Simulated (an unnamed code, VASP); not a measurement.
# Si7Se16 (V_Si): VASP beside the unnamed code

Aim: how closely do two programs agree when they are given the same cell, functional and k mesh? The cell is taken from a series of runs on this material, whose earlier steps may have relaxed, scaled, displaced or heated it; both programs get it as it stands.

Calculated with the unnamed code; plane waves, with VASP 6.6.1 beside it; HSE06.

In doubt: a hybrid run on one k-point, which bears on gaps, levels and energies.

### 1. The starting structure

The cell holds 23 atoms: 7 Si and 16 Se. Its edges and angles: a = 12.654 Å, b = 8.948 Å, c = 13.029 Å, α = 67.4°, β = 40.7°, γ = 71.9°. It derives from SiSe2 (SiSe2 (Ibam)). Nearest the centre at fractional (0.375, 0.375, 0.625): Se21 at 1.15 Å, Se9 at 1.71 Å, Si4 at 2.64 Å, Si6 at 3.12 Å, Se16 at 3.32 Å, Se14 at 3.49 Å, Se12 at 4.35 Å, Se11 at 4.51 Å. The cell carries charge −2.

Coordinates:

```cif
data_structure
_symmetry_space_group_name_H-M 'P 1'
_symmetry_Int_Tables_number 1
_cell_length_a 12.6542
_cell_length_b 8.9476
_cell_length_c 13.0293
_cell_angle_alpha 67.376
_cell_angle_beta 40.743
_cell_angle_gamma 71.881
_cell_volume 888.29
loop_
_atom_site_label
_atom_site_type_symbol
_atom_site_fract_x
_atom_site_fract_y
_atom_site_fract_z
_atom_site_occupancy
Si1 Si 0.11489 0.09841 0.38630 1
Si2 Si 0.62274 0.58961 0.91661 1
Si3 Si 0.90178 0.89591 0.11676 1
Si4 Si 0.11229 0.20318 0.84378 1
Si5 Si 0.36520 0.34377 0.16290 1
Si6 Si 0.65216 0.61688 0.32244 1
Si7 Si 0.86434 0.84439 0.64421 1
Se8 Se 0.20940 0.21685 0.43240 1
Se9 Se 0.41038 0.55572 0.60935 1
Se10 Se 0.75435 0.74001 0.90112 1
Se11 Se 0.93049 0.12631 0.13106 1
Se12 Se 0.13733 0.92919 0.84037 1
Se13 Se 0.25149 0.24035 0.12515 1
Se14 Se 0.68797 0.46568 0.20247 1
Se15 Se 0.73298 0.69356 0.65935 1
Se16 Se 0.03120 0.38178 0.74330 1
Se17 Se 0.34424 0.62321 0.11105 1
Se18 Se 0.64431 0.90273 0.23091 1
Se19 Se 0.83799 0.12078 0.56262 1
Se20 Se 0.14435 0.81984 0.44254 1
Se21 Se 0.36817 0.26593 0.71375 1
Se22 Se 0.64390 0.31125 0.98886 1
Se23 Se 0.88021 0.63691 0.26424 1
```

### 2. The unnamed code: single point, HSE06

The unnamed code runs on its default PAW (the set named soft_2) files.

A single point takes one fixed geometry, so differences don't come from the geometry; what else differs is listed under the comparison.

File input.yaml:

```yaml
crystal:
  checkpoint: "../qm2.relax.run"
  host: checkpoint
total_charge: -2
basis:
  ecutwfc: 420
  xc_grid: 2
hamiltonian:
  xc: hse06
kpoints:
  mp_grid: { grid: [1, 1, 1] }
scf:
  occupations: { method: fermi_dirac, width: 0.01 }
  max_iter: 100
output:
  forces: true
  charged_corrections:
    epsilon: [4.23, 4.78, 6.73]
    static_epsilon: [4.53, 5.06, 10.02]
    defect_position: [0.375, 0.375, 0.625]
  eigenvalues: true
  eigenstates: { localisation: true }
  populations: true
checkpoint:
  read: "../qm2.relax.run"
  write: "../qm2.hyb.run"
  compress: false
  write_wavefunctions: false
  write_every: 100000
```

The run is started by

```console
$ dft run input.yaml --threads 4 --pin off --max-ram 9420MiB --backend cpu --events-out ev --progress --plain --runs-dir out
```

Numbers of over 12 decimals in the logs are rounded to 6 here.

The program printed:

```text
Warning: checkpoint.read: hamiltonian.xc differs: saved pbe, current hse06; the SCF iterates under this deck's functional from the saved state
crystal.checkpoint: the structure is that of <dir>, a `relax` run, at its step 29: its result, under pbe at a charge of -2 e; 23 atoms read, 0 with a starting moment; this deck's functional is hse06; crystal.structure_sha256 for this input is
exact exchange: scf.exx.singularity resolves to wigner_seitz, which cuts the screened interaction at the faces of the exchange supercell's Wigner-Seitz cell, so that each pair interacts once, at the shortest of its separations (the periodic images that this leaves out come, for a point-like exchange hole, to about 0.014 eV on a filled level). The cut falls within the interaction's reach, and what an exchange supercel [...]
Engine: dft, aarch64-unknown-linux-gnu
Pseudopotentials: kind: paw
Pseudopotential: Si, paw, valence charge 4, recommended cutoff 420 eV (normal), Si.paw
Pseudopotential: Se, paw, valence charge 16, recommended cutoff 420 eV (normal), Se.paw
Functional definition: HSE06
  parameter a = 0.25
  parameter omega = 0.11/bohr
  exchange = pbe_x - a*pbe_x_sr(omega) + a*exact_x_sr(omega)
  correlation = pbe_c
Crystal: 23 atoms, lattice volume = 888.288 Å³
Basis set: ecut = 420 eV, 17333 PW (Γ), exchange–correlation on 180×120×180 points (8 copies of the dense FFT grid, shifted against one another)
Bands: 172, of which v1, the nominal top of the filled ones, is band 143 counted from 1 (142 counted from 0)
Symmetry: 1 space group operations
Space group: P1 (ITA 1), of the structure as read, at distance tolerance 9.6e-5 Å
k-points: 1
Non-local potential: Si, projectors of the file, l = 0: 2, l = 1: 2, l = 2: 2
Non-local potential: Se, projectors of the file, l = 0: 2, l = 1: 2, l = 2: 3, l = 3: 1
PAW form: soft (Blöchl's): semilocal exchange-correlation on the pseudo side does not see the compensation charge
PAW frozen core: Si, regenerated for the run's functional, and the local potential with it (the file was generated under x = pbe(κ = 0.804, μ = 0.219515), c = pbe(β = 0.066725))
PAW frozen core: Se, regenerated for the run's functional, and the local potential with it (the file was generated under x = pbe(κ = 0.804, μ = 0.219515), c = pbe(β = 0.066725))
PAW one-centre angular grid: Si, 110 points (default); XC on 64 Gauss nodes
PAW one-centre angular grid: Se, 590 points (default); XC on 64 Gauss nodes
Initial density: read from a saved state, or passed on in memory by an earlier SCF of this step, an earlier step, the calling program or the single point that the run made first
Initial wavefunctions: pseudopotential atomic-orbital guess
Functional: x = pbe(κ = 0.804, μ = 0.219515), c = pbe(β = 0.066725), warm-up for x = pbe(κ = 0.804, μ = 0.219515) + 0.25 (exact − pbe) at short range (hse, ω = 0.207870 Å⁻¹), c = pbe(β = 0.066725); HSE06 as pw.x's `hse` composes it (authors' and Libxc's form: `xc: wpbeh`)
iter 1 solved again at ethr=5.53e-6 eV; its pass at ethr=1.00e-1 eV (dr2=1.58e-2 eV) is discarded
SCF iter   1: F=—  HF=-91957.827393 eV  |F-HF|=—  |Δ(HF+E_count)|=         —  Δρ=2.63e-4  dr2=9.60e-4  ethr=5.53e-6  ⟨swp⟩=20.0  Hψ=1610  notcnv=2  reapply=1
preconditioner: auto → none  [insulator: Δε(μ)=1.376 eV  Ē_g=9.340 eV  σ=0.010 eV  W_gap=1.00  n_scr=180 (ndim 8)  ℏωp=14.0 eV  f_vac=0.320  D(μ)=0.00/eV (n_scr^D=0)]
SCF iter   2: F=-91957.825572 eV  HF=-91957.825692 eV  |F-HF|=1.20e-4  |Δ(HF+E_count)|=   1.70e-3  Δρ=7.18e-5  dr2=1.39e-4  ethr=3.36e-7  ⟨swp⟩=4.0  Hψ=488  notcnv=0
SCF 1 stopped early in 2 iterations: F = -91957.825572 eV  dr2 = 1.39e-4
  greatest PAW one-centre occupation: 1.000 electrons in one spin orbital (limit 2), on the Se atom at site 9 (counted from 0), in its partial waves of l = 2
Initial density: handed on by an earlier stage of this run
Initial wavefunctions: those handed on with the density
[...]
SCF iter   7: F=—  HF=-91985.311145 eV  |F-HF|=—  |Δ(HF+E_count)|=   1.17e-3  Δρ=1.02e-4  dr2=2.73e-4  ethr=8.79e-8  ⟨swp⟩=6.0  Hψ=456  notcnv=0  defer=1
iter 8 solved again at ethr=1.67e-9 eV; its pass at ethr=8.79e-8 eV (dr2=4.78e-6 eV) is discarded
SCF iter   8: F=-91985.311081 eV  HF=-91985.311084 eV  |F-HF|=3.05e-6  |Δ(HF+E_count)|=   6.11e-5  Δρ=2.14e-5  dr2=1.36e-5  ethr=1.67e-9  ⟨swp⟩=4.0  Hψ=778  notcnv=0
SCF 2 stopped early in 8 iterations: F = -91985.311081 eV  dr2 = 1.36e-5
  Residual-converged pass: ⟨swp⟩=4.0  Hψ=495  notcnv=0  max |occ|·‖R‖ = 5.3e-6 eV (tolerance 6.7e-6 eV)  dr2=1.36e-5  dr2_onsite=3.08e-7  max |Δocc| = 0.0e0
hybrid outer 1: dexx = +7.426e-2 eV, tail = 5.25e-4 eV
Exchange kernel: α = 0.2500, screened, ω = 0.2079 Å⁻¹, Wigner–Seitz truncation, v(0) = 882.3444 eV·Å³, q-mesh 1×1×1, nearest image of the exchange supercell L = 8.95 Å, pair-density grid 45×32×45, without the augmentation charges, whose exchange is taken in its separable form (sized by the pseudopotential files, 60×60×81 at the most)
Frozen-core exchange: fock
SCF iter   1: F=—  HF=-91985.313144 eV  |F-HF|=—  |Δ(HF+E_count)|=         —  Δρ=3.89e-5  dr2=1.03e-5  ethr=9.19e-7  ⟨swp⟩=13.0  Hψ=397  notcnv=0
preconditioner: auto → none  [insulator: Δε(μ)=2.260 eV  Ē_g=10.762 eV  σ=0.010 eV  W_gap=1.00  n_scr=180 (ndim 8)  ℏωp=14.0 eV  f_vac=0.322  D(μ)=0.00/eV (n_scr^D=0)]
SCF iter   2: F=—  HF=-91985.313151 eV  |F-HF|=—  |Δ(HF+E_count)|=   7.24e-6  Δρ=1.33e-5  dr2=1.83e-6  ethr=3.38e-9  ⟨swp⟩=4.0  Hψ=546  notcnv=0
SCF iter   3: F=—  HF=-91985.313151 eV  |F-HF|=—  |Δ(HF+E_count)|=   4.34e-7  Δρ=5.85e-6  dr2=9.38e-7  ethr=4.13e-10  ⟨swp⟩=3.0  Hψ=425  notcnv=0
SCF iter   4: F=—  HF=-91985.313155 eV  |F-HF|=—  |Δ(HF+E_count)|=   4.59e-6  Δρ=5.11e-6  dr2=2.00e-7  ethr=1.20e-10  ⟨swp⟩=7.0  Hψ=563  notcnv=0  defer=1
SCF iter   5: F=—  HF=-91985.313155 eV  |F-HF|=—  |Δ(HF+E_count)|=   5.39e-8  Δρ=9.20e-7  dr2=2.09e-8  ethr=6.27e-11  ⟨swp⟩=3.0  Hψ=366  notcnv=0
SCF iter   6: F=-91985.313155 eV  HF=-91985.313155 eV  |F-HF|=7.54e-9  |Δ(HF+E_count)|=   7.54e-8  Δρ=7.47e-7  dr2=6.28e-9  ethr=5.29e-12 (applied; sched 4.08e-12)  ⟨swp⟩=8.0  Hψ=480  notcnv=0  defer=1
SCF 3 converged in 6 iterations: F = -91985.313155 eV  dr2 = 6.28e-9
  Residual-converged pass: ⟨swp⟩=3.0  Hψ=372  notcnv=0  max |occ|·‖R‖ = 1.3e-6 eV (tolerance 1.5e-6 eV)  dr2=6.26e-9  dr2_onsite=5.71e-9  max |Δocc| = 0.0e0
hybrid outer 2: dexx = +5.783e-6 eV, tail = 2.02e-7 eV, Δε = 1.97e-3 eV (about 7.21e-5 eV left of the loop's levels), ΔF = 1.14e-2 eV/Å (tail 1.83e-3)
Exchange kernel: α = 0.2500, screened, ω = 0.2079 Å⁻¹, Wigner–Seitz truncation, v(0) = 882.3444 eV·Å³, q-mesh 1×1×1, nearest image of the exchange supercell L = 8.95 Å, pair-density grid 45×32×45, without the augmentation charges, whose exchange is taken in its separable form (sized by the pseudopotential files, 60×60×81 at the most)
Frozen-core exchange: fock
SCF iter   1: F=—  HF=-91985.313156 eV  |F-HF|=—  |Δ(HF+E_count)|=         —  Δρ=1.09e-6  dr2=1.48e-8  ethr=3.53e-10  ⟨swp⟩=14.0  Hψ=437  notcnv=0
SCF iter   2: F=-91985.313156 eV  HF=-91985.313156 eV  |F-HF|=4.96e-9  |Δ(HF+E_count)|=   6.94e-9  Δρ=6.71e-7  dr2=4.79e-9  ethr=5.82e-12 (applied; sched 4.31e-12)  ⟨swp⟩=4.0  Hψ=528  notcnv=0
SCF 4 converged in 2 iterations: F = -91985.313156 eV  dr2 = 4.79e-9
  Residual-converged pass: ⟨swp⟩=2.0  Hψ=230  notcnv=0  max |occ|·‖R‖ = 1.7e-6 eV (tolerance 2.0e-6 eV)  dr2=4.81e-9  dr2_onsite=2.37e-9  max |Δocc| = 0.0e0
hybrid outer 3: dexx = +1.481e-9 eV, tail = 1.43e-8 eV, Δε = 1.16e-4 eV (about 9.57e-5 eV left of the loop's levels), ΔF = 2.28e-4 eV/Å (tail 4.18e-4)
hybrid SCF converged: 3 outer / 16 inner (+2 warm-up), last move |dexx| = 1.48e-9 eV, tail = 1.43e-8 eV
Stability not checked: this state was not tested for a lower state beside it, because the functional holds exact exchange (a hybrid, or Hartree-Fock), whose exchange loop this test does not read (fock_operator; see scf.lower_state_search)
Free energy (F): -91985.313156 eV
Frozen-core exchange: fock
Harris-Foulkes:  -91985.313156 eV  (|F-HF|=4.96e-9)
Internal energy: -91985.313156 eV  (E = F + TS)
E sigma→0 (E₀):  -91985.313156 eV
Fermi energy:    3.144838 eV
--- Per-component energies (eV) ---
  E_band       = -8381.737270
  E_kinetic    = 2177.740912
  E_local      = -53223.457164  (includes V_loc(G=0)·N_el)
  E_nonlocal   = -9372.698399
  E_hartree    = 25626.550663
  E_xc         = -1661.804513
  E_vxc        = -1534.460815  (∫ρ·V_xc dr)
  E_exx        = -1133.524763  (= α·E_x^exact, valence–valence)
  E_paw        = -33430.700796  (= ΣΔE_a)
  E_vpaw       = 4585.102046  (= ΣTr[D̂ρ^β])
  E_aug_tail   = -0.009391  (compensation charges beyond the density's cutoff)
  E_ewald      = -20949.860214
  E_core_change = -17.549491  (= ΣΔE_core)
  E_smearing   = -0.000000  (= −TS)
  E_closure    = -0.000000  (closes the sum)
  E_deformation_potential = -15.928526  (in the stress; not in F)
  Σ components = -91985.313156   (vs F -91985.313156, Δ=0.00e0)
--- Forces (eV/Å), atoms counted from 1 ---
  atom   1  Si     0.02244622     0.00902595    -0.01450981
  atom   2  Si    -0.00675037     0.03144640    -0.00013619
  atom   3  Si     0.03456129    -0.03502505     0.02826759
  atom   4  Si     0.03279082    -0.08525607    -0.00863233
  atom   5  Si     0.02579352     0.02744793     0.02078976
  atom   6  Si    -0.11253131    -0.06325158    -0.01361494
  atom   7  Si    -0.00546510     0.02901386    -0.01568410
  atom   8  Se    -0.31333756    -0.42576973     0.09066684
  atom   9  Se    -0.26512777     0.03211786    -0.11026806
  atom  10  Se    -0.27141606    -0.48918080    -0.01070348
  atom  11  Se    -0.41825685    -0.15823095    -0.05619694
  atom  12  Se     0.40796760     0.01272031    -0.01837971
  atom  13  Se     0.22129507     0.44897711    -0.04614634
  atom  14  Se     0.39115005     0.19518558     0.12808662
  atom  15  Se     0.26159649     0.40191868     0.08118734
  atom  16  Se    -0.09228360     0.37672557    -0.09894497
  atom  17  Se    -0.40382193     0.22516352    -0.02531344
  atom  18  Se    -0.26447811     0.32833888    -0.02361200
  atom  19  Se    -0.33690588     0.31734253    -0.02543022
  atom  20  Se     0.39844311    -0.25444487    -0.00124185
  atom  21  Se     0.15209364    -0.21648843     0.09406315
  atom  22  Se     0.40158766    -0.34545450    -0.03353250
  atom  23  Se     0.14064513    -0.36232351     0.05930619
  max |Σ_I F_I| component: 2.06e-5 eV/Å
--- Charged-cell corrections in eV (Makov–Payne, q = -2.000 e, ε = [4.230, 4.780, 6.730] of the electrons, [4.530, 5.060, 10.020] with the ions) ---
  F (periodic)     = -91985.313156  (uncorrected; the corrections below are reported, never added to it)
  E_corr1          = +1.617385  (monopole, q²α_M/2ε̄L, of the cell on which ε is isotropic)
  F Makov-Payne    = n/a  (the rows are of the electrons' constant alone; dft place-levels tells what screens the charge)
  no potential alignment in this run, which stands beside a crystal: run the host's input off dft write-host-input, and read the two finished runs by dft place-levels (neither reads a slab, a wire or a sheet, whose cell leaves a vacuum)
--- Band table (eV) ---
  k-point 0: bands = [... 139 lower, 1.6015, 1.6692, 1.9098, 2.0147, 4.2750, 4.3569, 4.4635, 4.5794, ... 25 higher]
--- Löwdin populations: 23 sites ---
  site symbol       q [e]
     0     Si      3.3868
     1     Si      3.3752
     2     Si      3.4010
     3     Si      3.4188
     4     Si      3.4188
     5     Si      3.4424
     6     Si      3.4058
     7     Se     16.1770
     8     Se     16.1694
     9     Se     16.1357
    10     Se     16.2579
    11     Se     16.3048
    12     Se     16.2359
    13     Se     16.5253
    14     Se     16.2465
    15     Se     16.5614
    16     Se     16.2472
    17     Se     16.3324
    18     Se     16.2535
    19     Se     16.2133
    20     Se     16.1900
    21     Se     16.1657
    22     Se     16.3437
  spilling = 0.006264 (of n_electrons = 286.000000)
```

The job ended after 47 s (4 threads of Arm Neoverse V2, shared host; peak memory 1.4 GiB).

(Part 1 of 2 ends here.)

[Lines on the potential files, build, host, timing and source positions are cut from VASP's logs without a mark.]

[Logs are printed without paths, hosts, clocks, repeated set-up lines and the standing remarks that a program may print on its own settings, such as how far it seeks lower states.]

[Hosts, paths, dates, database ids (printed as entryN), source tags and the programs' standing remarks are cut or masked in the printed files.]

[VASP runs that did not converge can be left out without a line of their own.]
